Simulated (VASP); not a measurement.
# Nb3Pd (Cmmm) in VASP: a series of runs, part 3 of 3

VASP 6.6.1. Earlier steps stand in the parts before.

## Step 4: Single point, PBEsol (16.99 Å³/atom)

This run uses another cell than the first one, of 16.99 Å³/atom.

INCAR

```
SYSTEM = Nb3Pd
PREC = Accurate ; ENCUT = 520
EDIFF = 1E-6 ; ISMEAR = -1
SIGMA = 0.05 ; LREAL = .False.
LASPH = .True. ; NELM = 60
ALGO = Fast ; ISIF = 2
LWAVE = .False. ; LCHARG = .False.
GGA = PS ; NBANDS = 32
```

KPOINTS

```
regular mesh
0
Gamma
  10 10 3
  0 0 0
```

POSCAR

```
Nb3Pd
1.0
    1.7110310785     -2.2024803943      0.0000000000
    1.7110310785      2.2024803943      0.0000000000
    0.0000000000      0.0000000000      9.0157945910
Pd Nb
1 3
Direct
    0.0000000000      0.0000000000      0.0000000000
    0.5000000000      0.5000000000      0.2397943000
    0.0000000000      0.0000000000      0.5000000000
    0.5000000000      0.5000000000      0.7602057000
```

Potentials or basis: VASP PAW PBE potentials, release 64 (Pd, Nb_sv).

Started as:

```
> cat potpaw_PBE.64/Pd/POTCAR potpaw_PBE.64/Nb_sv/POTCAR > POTCAR
> mpirun -np 1 vasp_std > vasp.out
```

OUTCAR:

```text
SYSTEM = Nb3Pd
   PREC = Accurate
   ENCUT = 520
   EDIFF = 1E-6
   ISMEAR = -1
   LREAL = .False.
   LASPH = .True.
   NELM = 60
   ISIF = 2
   GGA = PS

 ion  position               nearest neighbor table
   1  0.000  0.000  0.000-   2 2.76   4 2.76   2 2.76   4 2.76   2 3.09   4 3.09   2 3.09   4 3.09

   2  0.500  0.500  0.240-   1 2.76   1 2.76   3 2.90   3 2.90   1 3.09   1 3.09
   3  0.000  0.000  0.500-   2 2.90   4 2.90   2 2.90   4 2.90
   4  0.500  0.500  0.760-   1 2.76   1 2.76   3 2.90   3 2.90   1 3.09   1 3.09

  LATTYP: Found a base centered orthorhombic cell.
 ALAT       =     3.4220621570
 B/A-ratio  =     1.2872240732
 C/A-ratio  =     2.6346086592

  Lattice vectors:

 A1 = (   1.7110310785,  -2.2024803943,   0.0000000000)
 A2 = (   1.7110310785,   2.2024803943,   0.0000000000)
 A3 = (   0.0000000000,   0.0000000000,   9.0157945910)

Analysis of symmetry for initial positions (statically):
=====================================================================
 Subroutine PRICEL returns:
 Original cell was already a primitive cell.

 Routine SETGRP: Setting up the symmetry group for a
 base centered orthorhombic supercell.

 Subroutine GETGRP returns: Found  8 space group operations
 (whereof  8 operations were pure point group operations)
 out of a pool of  8 trial point group operations.

The static configuration has the point symmetry D_2h.

Analysis of symmetry for dynamics (positions and initial velocities):
=====================================================================
 Subroutine PRICEL returns:
 Original cell was already a primitive cell.

 Routine SETGRP: Setting up the symmetry group for a
 base centered orthorhombic supercell.

 Subroutine GETGRP returns: Found  8 space group operations
 (whereof  8 operations were pure point group operations)
 out of a pool of  8 trial point group operations.

The dynamic configuration has the point symmetry D_2h.

 Subroutine INISYM returns: Found  8 space group operations
 (whereof  8 operations are pure point group operations),
 and found     1 'primitive' translations

----------------------------------------------------------------------------------------

                                     Primitive cell

  volume of cell :      67.9523

  direct lattice vectors                    reciprocal lattice vectors
     1.711031079 -2.202480394  0.000000000     0.292221460 -0.227016777  0.000000000
     1.711031079  2.202480394  0.000000000     0.292221460  0.227016777  0.000000000
     0.000000000  0.000000000  9.015794591     0.000000000  0.000000000  0.110916458

  length of vectors
     2.789004704  2.789004704  9.015794591     0.370040537  0.370040537  0.110916458

  position of ions in fractional coordinates (direct lattice)
     0.000000000  0.000000000  0.000000000
     0.500000000  0.500000000  0.239794300
     0.000000000  0.000000000  0.500000000
     0.500000000  0.500000000  0.760205700

  ion indices of the primitive-cell ions
   primitive index   ion index
                 1           1
                 2           2
                 3           3
                 4           4

[... 24 lines left out ...]
 Found     62 irreducible k-points:

 Following reciprocal coordinates:
            Coordinates               Weight
  0.000000  0.000000  0.000000      1.000000
  0.100000  0.000000  0.000000      4.000000
  0.200000  0.000000  0.000000      4.000000
  0.300000  0.000000  0.000000      4.000000
  0.400000  0.000000  0.000000      4.000000
  0.500000  0.000000  0.000000      2.000000
[... 16 lines left out ...]
  0.300000  0.300000  0.000000      2.000000
  0.400000  0.300000  0.000000      4.000000
 [... further k-points ...]
   k-points           NKPTS =     62   k-points in BZ     NKDIM =     62   number of bands    NBANDS=     32
   number of dos      NEDOS =    301   number of ions     NIONS =      4
   total plane-waves  NPLWV =  40320
   dimension x,y,z NGX =    24 NGY =   24 NGZ =   70
   dimension x,y,z NGXF=    48 NGYF=   48 NGZF=  140
   ions per type =               1   3
   NGX,Y,Z   is equivalent  to a cutoff of  14.31, 14.31, 12.91 a.u.
   NGXF,Y,Z  is equivalent  to a cutoff of  28.61, 28.61, 25.82 a.u.
 SYSTEM =  Nb3Pd
   PREC   = accura    normal or accurate (medium, high low for compatibility)
   ISTART =      0    job   : 0-new  1-cont  2-samecut
   ICHARG =      2    charge: 1-file 2-atom 10-const
   ISPIN  =      1    spin polarized calculation?
   LNONCOLLINEAR =      F non collinear calculations
   LSORBIT =      F    spin-orbit coupling
   LASPH  =      T    aspherical Exc in radial PAW
   ENCUT  =  520.0 eV  38.22 Ry    6.18 a.u.   5.19  5.19 16.76*2*pi/ulx,y,z
   NELM   =     60;   NELMIN=  2; NELMDL= -5     # of ELM steps
   EDIFF  = 0.1E-05   stopping-criterion for ELM
   LREAL  =      F    real-space projection
   EDIFFG = 0.1E-04   stopping-criterion for IOM
   NSW    =      0    number of steps for IOM
   IBRION =     -1    ionic relax: 0-MD 1-quasi-New 2-CG
   NFREE  =      0    steps in history (QN), initial steepest desc. (CG)
   ISIF   =      2    stress and relaxation
   ISYM   =      2    0-nonsym 1-usesym 2-fastsym
   POTIM  = 0.5000    time-step for ionic-motion
   TEBEG  =    0.0;   TEEND  =   0.0 temperature during run
   PSTRESS=    0.0 pullay stress
   NELECT =      49.0000    total number of electrons
   NUPDOWN=      -1.0000    fix difference up-down
   EMIN   =  10.00;   EMAX   =-10.00  energy-range for DOS
   EFERMI =   0.00;   METHOD = LEGACY
   ISMEAR =    -1;   SIGMA  =   0.05  broadening in eV -4-tet -1-fermi 0-gaus
   EFERMI_NEDOS =   21; number of points for ismear=-14 and -15
   IALGO  =     68    algorithm
   IMIX   =      4    mixing-type and parameters
     AMIX     =   0.40;   BMIX     =  1.00
     AMIX_MAG =   1.60;   BMIX_MAG =  1.00
  volume/ion in A,a.u.               =      16.99       114.64
  Fermi-wavevector in a.u.,A,eV,Ry     =   1.468043  2.774200 29.322612  2.155151
  Thomas-Fermi vector in A             =   2.583588
   LORBIT       =      0    0 simple, 1 ext, 2 COOP (PROOUT), +10 PAW based schemes
   GGA     = PS    functional components
   LHFCALC =     F    Hartree Fock is set to
   AEXX    =    0.0000 exact exchange contribution
   IVDW    =     0    specifies the selected vdW correction
   LEPSILON=     F    determine dielectric tensor
   LRPA    =     F    only Hartree local field effects (RPA)
 non-spin polarized calculation
 RMM-DIIS sequential band-by-band and
  energy-cutoff  :      520.00
  volume of cell :       67.95
 maximum number of plane-waves:      1851
 NGX is ok and might be reduce to    24
   NGX = 11   NGY = 11   NGZ = 33

 number of electron      49.0000002 magnetization

 Free energy of the ion-electron system (eV)
  ---------------------------------------------------
  ext. energy  EPLUGINS =         0.00000000
  ---------------------------------------------------
  free energy    TOTEN  =       -39.51668222 eV

  energy without entropy =      -39.48913277  energy(sigma->0) =      -39.50290749

 E-fermi :  11.1537     XC(G=0): -12.8570

 val. band max:       11.1417494950   @ k =  -0.4000   0.4000   0.3333
 cond. band min:      11.1543947217   @ k =   0.3000   0.0000   0.0000
 fundamental gap:      0.0126452268
 Fermi energy:        11.1537094956

 k-point     1 :       0.0000    0.0000    0.0000
  band No.  band energies     occupation
      1     -43.3729      2.00000
      2     -43.3540      2.00000
      3     -42.9990      2.00000
      4     -19.8128      2.00000
      5     -19.5262      2.00000
      6     -18.9531      2.00000
[... 829 lines left out ...]
     31      14.8553      0.00000
     32      15.1556      0.00000

 [... further k-points ...]

------------------------ aborting loop because EDIFF is reached ----------------------------------------

  FORCE on cell =-STRESS in cart. coord.  units (eV):
  Direction    XX          YY          ZZ          XY          YZ          ZX
  --------------------------------------------------------------------------------------
  -------------------------------------------------------------------------------------
  Total       -1.3796331     -1.6444051     -1.6941904     -0.0000000      0.0000000      0.0000000
  in kB      -32.5289633    -38.7717535    -39.9455906     -0.0000000      0.0000000      0.0000000
  external PRESSURE =     -37.0821025 kB  Pullay stress =       0.0000000 kB

 VOLUME and BASIS-vectors are now :
 -----------------------------------------------------------------------------
  energy-cutoff  :      520.00
  volume of cell :       67.95
      direct lattice vectors                 reciprocal lattice vectors
     1.711031079 -2.202480394  0.000000000     0.292221460 -0.227016777  0.000000000
     1.711031079  2.202480394  0.000000000     0.292221460  0.227016777  0.000000000
     0.000000000  0.000000000  9.015794591     0.000000000  0.000000000  0.110916458

 POSITION                                       TOTAL-FORCE (eV/Angst)
 -----------------------------------------------------------------------------------
      0.00000      0.00000      0.00000         0.000000     -0.000000      0.000000
      1.71103      0.00000      2.16194        -0.000000      0.000000     -0.014332
      0.00000      0.00000      4.50790         0.000000      0.000000      0.000000
      1.71103      0.00000      6.85386         0.000000      0.000000      0.014332
 -----------------------------------------------------------------------------------
    total drift:                                0.000000     -0.000000     -0.000000

  FREE ENERGIE OF THE ION-ELECTRON SYSTEM (eV)
  ---------------------------------------------------
  free  energy   TOTEN  =       -39.5166822188 eV

  energy  without entropy=      -39.4891327677  energy(sigma->0) =      -39.50290749
```

OSZICAR:

```text
N       E                     dE             d eps       ncg     rms          rms(c)
DAV:   1     0.578726277326E+03    0.57873E+03   -0.25882E+04  3984   0.157E+03
DAV:   2     0.352841760138E+01   -0.57520E+03   -0.55494E+03  4600   0.615E+02
DAV:   3    -0.393831843007E+02   -0.42912E+02   -0.41175E+02  7304   0.122E+02
[... 21 lines left out ...]
RMM:  25    -0.395166768276E+02   -0.23233E-05   -0.24961E-05  5433   0.289E-02    0.103E-02
RMM:  26    -0.395166788912E+02   -0.20636E-05   -0.20552E-05  4953   0.236E-02    0.967E-03
RMM:  27    -0.395166803146E+02   -0.14234E-05   -0.13867E-05  4715   0.197E-02    0.901E-03
RMM:  28    -0.395166813954E+02   -0.10808E-05   -0.10766E-05  4515   0.173E-02    0.944E-03
RMM:  29    -0.395166822188E+02   -0.82338E-06   -0.81558E-06  4247   0.152E-02
   1 F= -.39516682E+02 E0= -.39502907E+02  d E =-.275495E-01
```

stdout:

```text
POSCAR found type information on POSCAR PdNb
 POSCAR found :  2 types and       4 ions
 scaLAPACK will be used
 -----------------------------------------------------------------------------
|                                                                             |
|                                                                             |
|     You enforced a specific xc type in the INCAR file but a different       |
|     I HOPE YOU KNOW WHAT YOU ARE DOING!                                     |
|                                                                             |
 -----------------------------------------------------------------------------

 LDA part: xc-table for (Slater+PW92), standard interpolation
 POSCAR, INCAR and KPOINTS ok, starting setup
 FFT: planning ... GRIDC
 FFT: planning ... GRID_SOFT
 FFT: planning ... GRID
 WAVECAR not read
 entering main loop
WARNING in EDDRMM: call to ZHEGV failed, returncode =   6  3     13
WARNING in EDDRMM: call to ZHEGV failed, returncode =   8  4     20
WARNING in EDDRMM: call to ZHEGV failed, returncode =   8  4     15
WARNING in EDDRMM: call to ZHEGV failed, returncode =   8  4     18
WARNING in EDDRMM: call to ZHEGV failed, returncode =   8  4     24
WARNING in EDDRMM: call to ZHEGV failed, returncode =   6  3     18
WARNING in EDDRMM: call to ZHEGV failed, returncode =   6  3     21
```

Run time: 4.4 min. Hardware: 1 thread of Intel Xeon Platinum 8488C (Sapphire Rapids), shared host; peak memory 0.26 GiB.

Results:

```
Free energy            : -39.5167 eV
Pressure               : -3.7 GPa
Largest force          : 0.014 eV/Å
Band gap on the k mesh : zero (an odd number of electrons rules out a gap without spin polarisation)
```

Forces on the atoms (eV/Å):
```
Pd   0.000  0.000  0.000
Nb   0.000  0.000 -0.014
Nb   0.000  0.000  0.000
Nb   0.000  0.000  0.014
```

Stress tensor (GPa, compression positive):
```
-3.25  0.00  0.00
 0.00 -3.88  0.00
 0.00  0.00 -3.99
```

Caveat: the cell stands under tension; the PAW data sets were made with another functional, which shifts forces and pressure a little.

## Step 5: The runs side by side

| cell | further INCAR settings | gap on the mesh (eV) | pressure (GPa) | largest force (eV/Å) |
| --- | --- | --- | --- | --- |
| a = 2.751, b = 2.751, c = 8.891 Å, angles 90.0, 90.0, 104.3°, 4 atoms | ALGO = Fast; EDIFF = 1e-06; NBANDS = 32 | none | 4.6 | - |
| a = 2.770, b = 2.770, c = 8.954 Å, angles 90.0, 90.0, 104.3°, 4 atoms | ALGO = Fast; EDIFF = 1e-07; NBANDS = 32 | none | 0.2 | 0.01 |
| a = 2.789, b = 2.789, c = 9.016 Å, angles 90.0, 90.0, 104.3°, 4 atoms | ALGO = Fast; EDIFF = 1e-06; NBANDS = 32 | none | -3.7 | 0.01 |

Alike in all rows: task single point; level PBEsol; potentials or basis VASP PAW PBE potentials, release 64 (Pd, Nb_sv); no spin polarisation; k mesh 10 × 10 × 3; cutoff (eV) 520; smearing fermi-dirac 0.05 eV.

Caveats: the PAW data sets were made with another functional, which shifts forces and pressure a little; the cell stands under pressure (at least some runs); the cell stands under tension (at least some runs).

Absolute energies hang on the potentials; compare differences alone.
